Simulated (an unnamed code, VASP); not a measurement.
YCu2S2 in VASP and in the unnamed code

Contents of INCAR:

```
SYSTEM = YCu2S2
  ALGO = Normal
  EDIFF = 1E-7
  ENCUT = 520
  GGA = PE
  ISIF = 2
  ISMEAR = -1
  LASPH = .TRUE.
  LCHARG = .FALSE.
  LREAL = .FALSE.
  LWAVE = .FALSE.
  NBANDS = 30
  NELM = 80
  PREC = Accurate
  SIGMA = 0.05
```

Contents of KPOINTS:

```
k-points
0
G
  8 8 4
  0 0 0
```

Contents of POSCAR:

```
YCu2S2
1.0
    3.9274043162      0.0000000000      0.0000000000
   -1.9637021581      3.4012319087      0.0000000000
    0.0000000000      0.0000000000      6.4141120000
Y Cu S
1 2 2
Direct
    0.0000000000      0.0000000000      0.0000000000
    0.3333333333      0.6666666667      0.3416390000
    0.6666666667      0.3333333333      0.6583610000
    0.3333333333      0.6666666667      0.7326060000
    0.6666666667      0.3333333333      0.2673940000
```

File input.yaml:

```yaml
crystal:
  lattice:
    - [3.9274043162, 0.0, 0.0]
    - [-1.9637021581, 3.4012319087, 0.0]
    - [0.0, 0.0, 6.414112]
  atoms:
    - { symbol: "Y", position: [0.0, 0.0, 0.0] }
    - { symbol: Cu, position: [0.3333333333, 0.6666666667, 0.341639] }
    - { symbol: Cu, position: [0.6666666667, 0.3333333333, 0.658361] }
    - { symbol: S, position: [0.3333333333, 0.6666666667, 0.732606] }
    - { symbol: S, position: [0.6666666667, 0.3333333333, 0.267394] }
hamiltonian:
  xc: pbe
  pseudopotentials: { kind: paw }
kpoints:
  mp_grid: { grid: [8, 8, 4] }
scf:
  occupations: { method: fermi_dirac, width: 0.05 }
output:
  forces: true
  stress: true
  eigenvalues: true
  write_density: true
  write_potential: true
  elf: true
  volumetric_format: npy
```

The cell comes from a database or a generator and needn't be the stable form of this composition.

Alike in both runs: task single point; functional PBE; k mesh 8 × 8 × 4; occupations fermi-dirac, width 0.05 eV; no spin polarisation.

|  | VASP | unnamed code |
| --- | --- | --- |
| version | VASP 6.6.1 | unnamed code |
| potentials or method | VASP PAW PBE potentials, release 64 (Y_sv, Cu, S) | unnamed-code PAW |
| plane-wave cutoff (eV) | 520 | 420 |
| valence electrons in the cell | 45 | 61 |

The unnamed code gave:

* gap on the k mesh at the Fermi level (eV): none
* pressure (GPa): 0.3
* rms of the force components (eV/Å): 0.029

Problem. Which values does VASP return?

Solution. gap on the k mesh at the Fermi level (eV): none; pressure (GPa): 0.4; rms of the force components (eV/Å): 0.029.

Atom by atom the forces differ by 0.008 eV/Å (rms over components). A gap of «none» marks a metal or a gap that the smearing closes. With one functional, cell and mesh, what is left measures potentials, basis and numerics. The two sets of potentials don't hold the same shells in valence.

Caveats: the run has no spin polarisation. With open d or f shells a metallic result of PBE can be an artefact of self-interaction; +U or a hybrid may open a gap.

Run times:

|  | VASP | unnamed code |
| --- | --- | --- |
| wall time | not given | 9.3 s |
| run on | 1 core | 2 threads |
| processor | Intel Xeon Platinum 8488C (Sapphire Rapids) | Intel Xeon at 2.5 GHz (Skylake/Cascade Lake) |
| launch command | `mpirun -np 1 vasp_std > vasp.out` | `dft run input.yaml --threads 2 --pin off --max-ram 5120MiB --backend cpu --events-out ev --progress --plain --runs-dir out` |

Each time is that of a single run on a host shared with other jobs, which can slow it. A run may also have computed things that aren't shown. The unnamed code was a development build. These times show the scale of the cost.
